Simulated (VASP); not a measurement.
# YbRh (Pm-3m) in VASP: notebook

Runs on YbRh. Level: r2SCAN. Tasks: single point.

Program: VASP 6.6.1. These are calculated values, not measurements. Logs are shortened: lines on timing, memory, paths and dates and some standing lists are left out, and cuts for length are marked.

## Step 1: The cell of the first run

The structure is cubic, space group Pm-3m (No. 221). The conventional cell has a = 3.364 Å, b = 3.364 Å, c = 3.364 Å, α = 90.00°, β = 90.00°, γ = 90.00°. Within 3.8 Å of Yb (site symmetry m-3m) lie 8 Rh at 2.91 Å and 6 Yb at 3.36 Å. Rh (site symmetry m-3m) has 8 Yb at 2.91 Å and 6 Rh at 3.36 Å within 3.8 Å.

## Step 2: Single point, r2SCAN

POSCAR

```
YbRh
1.0
    3.3644531429      0.0000000000      0.0000000000
    0.0000000000      3.3644531429      0.0000000000
    0.0000000000      0.0000000000      3.3644531429
Yb Rh
1 1
Direct
    0.5000000000      0.5000000000      0.5000000000
    0.0000000000      0.0000000000      0.0000000000
```

INCAR.step1

```
SYSTEM = YbRh
PREC = Accurate
ENCUT = 520
ISMEAR = -1
SIGMA = 0.1
LREAL = .False.
LASPH = .True.
NELM = 60
NBANDS = 26
GGA = PE
ALGO = Normal
EDIFF = 1E-4
LWAVE = .True.
LCHARG = .False.
```

INCAR.step2

```
SYSTEM = YbRh
PREC = Accurate
ENCUT = 520
EDIFF = 1E-6
ISMEAR = -1
SIGMA = 0.1
LREAL = .False.
LASPH = .True.
NELM = 60
ALGO = Normal
ISIF = 2
LWAVE = .False.
LCHARG = .False.
METAGGA = R2SCAN
LMIXTAU = .True.
NBANDS = 26
ISTART = 1
```

KPOINTS

```
Automatic mesh
0
Gamma
  7 7 7
  0 0 0
```

Potentials or basis: VASP PAW PBE potentials, release 64 (Yb, Rh_pv).

Run with:

```console
$ cat potpaw_PBE.64/Yb/POTCAR potpaw_PBE.64/Rh_pv/POTCAR > POTCAR
$ cp INCAR.step1 INCAR
$ mpirun -np 1 vasp_std > vasp.out
$ cp INCAR.step2 INCAR
$ mpirun -np 1 vasp_std > vasp.out
```

OUTCAR:

```text
SYSTEM = YbRh
   PREC = Accurate
   ENCUT = 520
   EDIFF = 1E-6
   ISMEAR = -1
   LREAL = .False.
   LASPH = .True.
   NELM = 60
   ISIF = 2
   METAGGA = R2SCAN
   ISTART = 1

 ion  position               nearest neighbor table
   1  0.500  0.500  0.500-   2 2.91   2 2.91   2 2.91   2 2.91   2 2.91   2 2.91   2 2.91   2 2.91

   2  0.000  0.000  0.000-   1 2.91   1 2.91   1 2.91   1 2.91   1 2.91   1 2.91   1 2.91   1 2.91

  LATTYP: Found a simple cubic cell.
 ALAT       =     3.3644531429

  Lattice vectors:

 A1 = (   3.3644531429,   0.0000000000,   0.0000000000)
 A2 = (   0.0000000000,   3.3644531429,   0.0000000000)
 A3 = (   0.0000000000,   0.0000000000,   3.3644531429)

Analysis of symmetry for initial positions (statically):
=====================================================================
 Subroutine PRICEL returns:
 Original cell was already a primitive cell.

 Routine SETGRP: Setting up the symmetry group for a
 simple cubic supercell.

 Subroutine GETGRP returns: Found 48 space group operations
 (whereof 48 operations were pure point group operations)
 out of a pool of 48 trial point group operations.

The static configuration has the point symmetry O_h .

Analysis of symmetry for dynamics (positions and initial velocities):
=====================================================================
 Subroutine PRICEL returns:
 Original cell was already a primitive cell.

 Routine SETGRP: Setting up the symmetry group for a
 simple cubic supercell.

 Subroutine GETGRP returns: Found 48 space group operations
 (whereof 48 operations were pure point group operations)
 out of a pool of 48 trial point group operations.

The dynamic configuration has the point symmetry O_h .

 Subroutine INISYM returns: Found 48 space group operations
 (whereof 48 operations are pure point group operations),
 and found     1 'primitive' translations

----------------------------------------------------------------------------------------

                                     Primitive cell

  volume of cell :      38.0841

  direct lattice vectors                    reciprocal lattice vectors
     3.364453143  0.000000000  0.000000000     0.297225123  0.000000000  0.000000000
     0.000000000  3.364453143  0.000000000     0.000000000  0.297225123  0.000000000
     0.000000000  0.000000000  3.364453143     0.000000000  0.000000000  0.297225123

  length of vectors
     3.364453143  3.364453143  3.364453143     0.297225123  0.297225123  0.297225123

  position of ions in fractional coordinates (direct lattice)
     0.500000000  0.500000000  0.500000000
     0.000000000  0.000000000  0.000000000

  ion indices of the primitive-cell ions
   primitive index   ion index
                 1           1
                 2           2

----------------------------------------------------------------------------------------

 KPOINTS: Automatic mesh

Automatic generation of k-mesh.
 Grid dimensions read from file:
 generate k-points for:    7    7    7

 Generating k-lattice:

  Cartesian coordinates                     Fractional coordinates (reciprocal lattice)
     0.042460732  0.000000000  0.000000000     0.142857143  0.000000000  0.000000000
     0.000000000  0.042460732  0.000000000     0.000000000  0.142857143  0.000000000
     0.000000000  0.000000000  0.042460732     0.000000000  0.000000000  0.142857143

  Length of vectors
     0.042460732  0.042460732  0.042460732

  Shift w.r.t. Gamma in fractional coordinates (k-lattice)
     0.000000000  0.000000000  0.000000000

 Subroutine IBZKPT returns following result:
 ===========================================

 Found     20 irreducible k-points:

 Following reciprocal coordinates:
            Coordinates               Weight
  0.000000  0.000000  0.000000      1.000000
  0.142857  0.000000  0.000000      6.000000
  0.285714  0.000000  0.000000      6.000000
  0.428571  0.000000  0.000000      6.000000
  0.142857  0.142857  0.000000     12.000000
  0.285714  0.142857  0.000000     24.000000
[... 12 lines left out ...]
  0.428571  0.428571  0.285714     24.000000
  0.428571  0.428571  0.428571      8.000000
   k-points           NKPTS =     20   k-points in BZ     NKDIM =     20   number of bands    NBANDS=     26
   number of dos      NEDOS =    301   number of ions     NIONS =      2
   total plane-waves  NPLWV =  21952
   dimension x,y,z NGX =    28 NGY =   28 NGZ =   28
   dimension x,y,z NGXF=    56 NGYF=   56 NGZF=   56
   ions per type =               1   1
   NGX,Y,Z   is equivalent  to a cutoff of  13.84, 13.84, 13.84 a.u.
   NGXF,Y,Z  is equivalent  to a cutoff of  27.67, 27.67, 27.67 a.u.
 SYSTEM =  YbRh
   PREC   = accura    normal or accurate (medium, high low for compatibility)
   ISTART =      1    job   : 0-new  1-cont  2-samecut
   ICHARG =      0    charge: 1-file 2-atom 10-const
   ISPIN  =      1    spin polarized calculation?
   LNONCOLLINEAR =      F non collinear calculations
   LSORBIT =      F    spin-orbit coupling
   LASPH  =      T    aspherical Exc in radial PAW
   ENCUT  =  520.0 eV  38.22 Ry    6.18 a.u.   6.26  6.26  6.26*2*pi/ulx,y,z
   NELM   =     60;   NELMIN=  2; NELMDL=  0     # of ELM steps
   EDIFF  = 0.1E-05   stopping-criterion for ELM
   LREAL  =      F    real-space projection
   EDIFFG = 0.1E-04   stopping-criterion for IOM
   NSW    =      0    number of steps for IOM
   IBRION =     -1    ionic relax: 0-MD 1-quasi-New 2-CG
   NFREE  =      0    steps in history (QN), initial steepest desc. (CG)
   ISIF   =      2    stress and relaxation
   ISYM   =      2    0-nonsym 1-usesym 2-fastsym
   POTIM  = 0.5000    time-step for ionic-motion
   TEBEG  =    0.0;   TEEND  =   0.0 temperature during run
   PSTRESS=    0.0 pullay stress
   NELECT =      39.0000    total number of electrons
   NUPDOWN=      -1.0000    fix difference up-down
   EMIN   =  10.00;   EMAX   =-10.00  energy-range for DOS
   EFERMI =   0.00;   METHOD = LEGACY
   ISMEAR =    -1;   SIGMA  =   0.10  broadening in eV -4-tet -1-fermi 0-gaus
   EFERMI_NEDOS =   21; number of points for ismear=-14 and -15
   IALGO  =     38    algorithm
   IMIX   =      4    mixing-type and parameters
     AMIX     =   0.40;   BMIX     =  1.00
     AMIX_MAG =   1.60;   BMIX_MAG =  1.00
  volume/ion in A,a.u.               =      19.04       128.50
  Fermi-wavevector in a.u.,A,eV,Ry     =   1.650119  3.118272 37.047196  2.722892
  Thomas-Fermi vector in A             =   2.739123
   LORBIT       =      0    0 simple, 1 ext, 2 COOP (PROOUT), +10 PAW based schemes
   METAGGA = R2SCAN    functional components
   LHFCALC =     F    Hartree Fock is set to
   AEXX    =    0.0000 exact exchange contribution
   IVDW    =     0    specifies the selected vdW correction
   LEPSILON=     F    determine dielectric tensor
   LRPA    =     F    only Hartree local field effects (RPA)
 non-spin polarized calculation
  energy-cutoff  :      520.00
  volume of cell :       38.08
 maximum number of plane-waves:      1038
 NGX is ok and might be reduce to    28
   NGX = 13   NGY = 13   NGZ = 13

 number of electron      39.0000013 magnetization

 Free energy of the ion-electron system (eV)
  ---------------------------------------------------
  ext. energy  EPLUGINS =         0.00000000
  ---------------------------------------------------
  free energy    TOTEN  =       -61.05878264 eV

  energy without entropy =      -60.87063562  energy(sigma->0) =      -60.96470913

 E-fermi :   5.3814     XC(G=0): -13.2451

 val. band max:        5.3179614702   @ k =   0.4286   0.0000   0.0000
 cond. band min:       5.4038498369   @ k =   0.4286   0.2857   0.1429
 fundamental gap:      0.0858883667
 Fermi energy:         5.3814297495

 k-point     1 :       0.0000    0.0000    0.0000
  band No.  band energies     occupation
      1     -47.4046      2.00000
      2     -41.5176      2.00000
      3     -41.5176      2.00000
      4     -41.5176      2.00000
      5     -18.8273      2.00000
      6     -18.8273      2.00000
[... 18 lines left out ...]
     25      13.9173      0.00000
     26      14.8708      0.00000

 k-point     2 :       0.1429    0.0000    0.0000
  band No.  band energies     occupation
      1     -47.4014      2.00000
      2     -41.5239      2.00000
      3     -41.5169      2.00000
      4     -41.5169      2.00000
      5     -18.9230      2.00000
      6     -18.8224      2.00000
[... 18 lines left out ...]
     25      13.7439      0.00000
     26      13.9320      0.00000

 k-point     3 :       0.2857    0.0000    0.0000
  band No.  band energies     occupation
      1     -47.3940      2.00000
      2     -41.5379      2.00000
      3     -41.5152      2.00000
      4     -41.5152      2.00000
      5     -19.1315      2.00000
      6     -18.8115      2.00000
[... 18 lines left out ...]
     25      13.3580      0.00000
     26      13.4529      0.00000

 k-point     4 :       0.4286    0.0000    0.0000
  band No.  band energies     occupation
      1     -47.3881      2.00000
      2     -41.5491      2.00000
      3     -41.5139      2.00000
      4     -41.5139      2.00000
      5     -19.2926      2.00000
      6     -18.8028      2.00000
[... 18 lines left out ...]
     25      13.0506      0.00000
     26      14.5133      0.00000

 k-point     5 :       0.1429    0.1429    0.0000
  band No.  band energies     occupation
      1     -47.3979      2.00000
      2     -41.5246      2.00000
      3     -41.5222      2.00000
      4     -41.5162      2.00000
      5     -18.9271      2.00000
      6     -18.9037      2.00000
[... 18 lines left out ...]
     25      13.6006      0.00000
     26      14.7927      0.00000

 k-point     6 :       0.2857    0.1429    0.0000
  band No.  band energies     occupation
      1     -47.3900      2.00000
      2     -41.5382      2.00000
      3     -41.5223      2.00000
      4     -41.5146      2.00000
      5     -19.1189      2.00000
      6     -18.8972      2.00000
[... 311 lines left out ...]
 k-point    17 :       0.2857    0.2857    0.2857
  band No.  band energies     occupation
      1     -47.3677      2.00000
      2     -41.5376      2.00000
      3     -41.5376      2.00000
      4     -41.5362      2.00000
      5     -19.0650      2.00000
      6     -19.0538      2.00000
[... 18 lines left out ...]
     25      11.2052      0.00000
     26      16.9804      0.00000

 k-point    18 :       0.4286    0.2857    0.2857
  band No.  band energies     occupation
      1     -47.3603      2.00000
      2     -41.5504      2.00000
      3     -41.5367      2.00000
      4     -41.5361      2.00000
      5     -19.2023      2.00000
      6     -19.0448      2.00000
[... 18 lines left out ...]
     25      12.9011      0.00000
     26      16.3506      0.00000

 k-point    19 :       0.4286    0.4286    0.2857
  band No.  band energies     occupation
      1     -47.3529      2.00000
      2     -41.5500      2.00000
      3     -41.5498      2.00000
      4     -41.5350      2.00000
      5     -19.1851      2.00000
      6     -19.1836      2.00000
[... 18 lines left out ...]
     25      13.6487      0.00000
     26      14.9667      0.00000

 k-point    20 :       0.4286    0.4286    0.4286
  band No.  band energies     occupation
      1     -47.3458      2.00000
      2     -41.5485      2.00000
      3     -41.5484      2.00000
      4     -41.5484      2.00000
      5     -19.1753      2.00000
      6     -19.1753      2.00000
[... 18 lines left out ...]
     25      13.9015      0.00000
     26      14.7863      0.00000

------------------------ aborting loop because EDIFF is reached ----------------------------------------

  FORCE on cell =-STRESS in cart. coord.  units (eV):
  Direction    XX          YY          ZZ          XY          YZ          ZX
  --------------------------------------------------------------------------------------
  -------------------------------------------------------------------------------------
  Total       -0.0246102     -0.0246102     -0.0246102      0.0000000      0.0000000     -0.0000000
  in kB       -1.0353387     -1.0353387     -1.0353387      0.0000000      0.0000000     -0.0000000
  external PRESSURE =      -1.0353387 kB  Pullay stress =       0.0000000 kB

 VOLUME and BASIS-vectors are now :
 -----------------------------------------------------------------------------
  energy-cutoff  :      520.00
  volume of cell :       38.08
      direct lattice vectors                 reciprocal lattice vectors
     3.364453143  0.000000000  0.000000000     0.297225123  0.000000000  0.000000000
     0.000000000  3.364453143  0.000000000     0.000000000  0.297225123  0.000000000
     0.000000000  0.000000000  3.364453143     0.000000000  0.000000000  0.297225123

 POSITION                                       TOTAL-FORCE (eV/Angst)
 -----------------------------------------------------------------------------------
      1.68223      1.68223      1.68223         0.000000      0.000000      0.000000
      0.00000      0.00000      0.00000         0.000000      0.000000      0.000000
 -----------------------------------------------------------------------------------
    total drift:                                0.000000      0.000000      0.000000

  FREE ENERGIE OF THE ION-ELECTRON SYSTEM (eV)
  ---------------------------------------------------
  free  energy   TOTEN  =       -61.0587826365 eV

  energy  without entropy=      -60.8706356227  energy(sigma->0) =      -60.96470913
```

Run time: 2.5 min. Hardware: 1 thread of AMD EPYC 7R43 (Zen 3), shared host; peak memory 0.16 GiB.

Results:

| Item | Value |
| --- | --- |
| Free energy | -61.0588 eV |
| Pressure | -0.1 GPa |
| Band gap on the k mesh | zero (an odd number of electrons rules out a gap without spin polarisation) |

Caveat: the PAW data sets were made with another functional, which shifts forces and pressure a little; spin-orbit coupling is left out, which moves the levels of the heavy elements.

(Continued in part 2 of 2.)
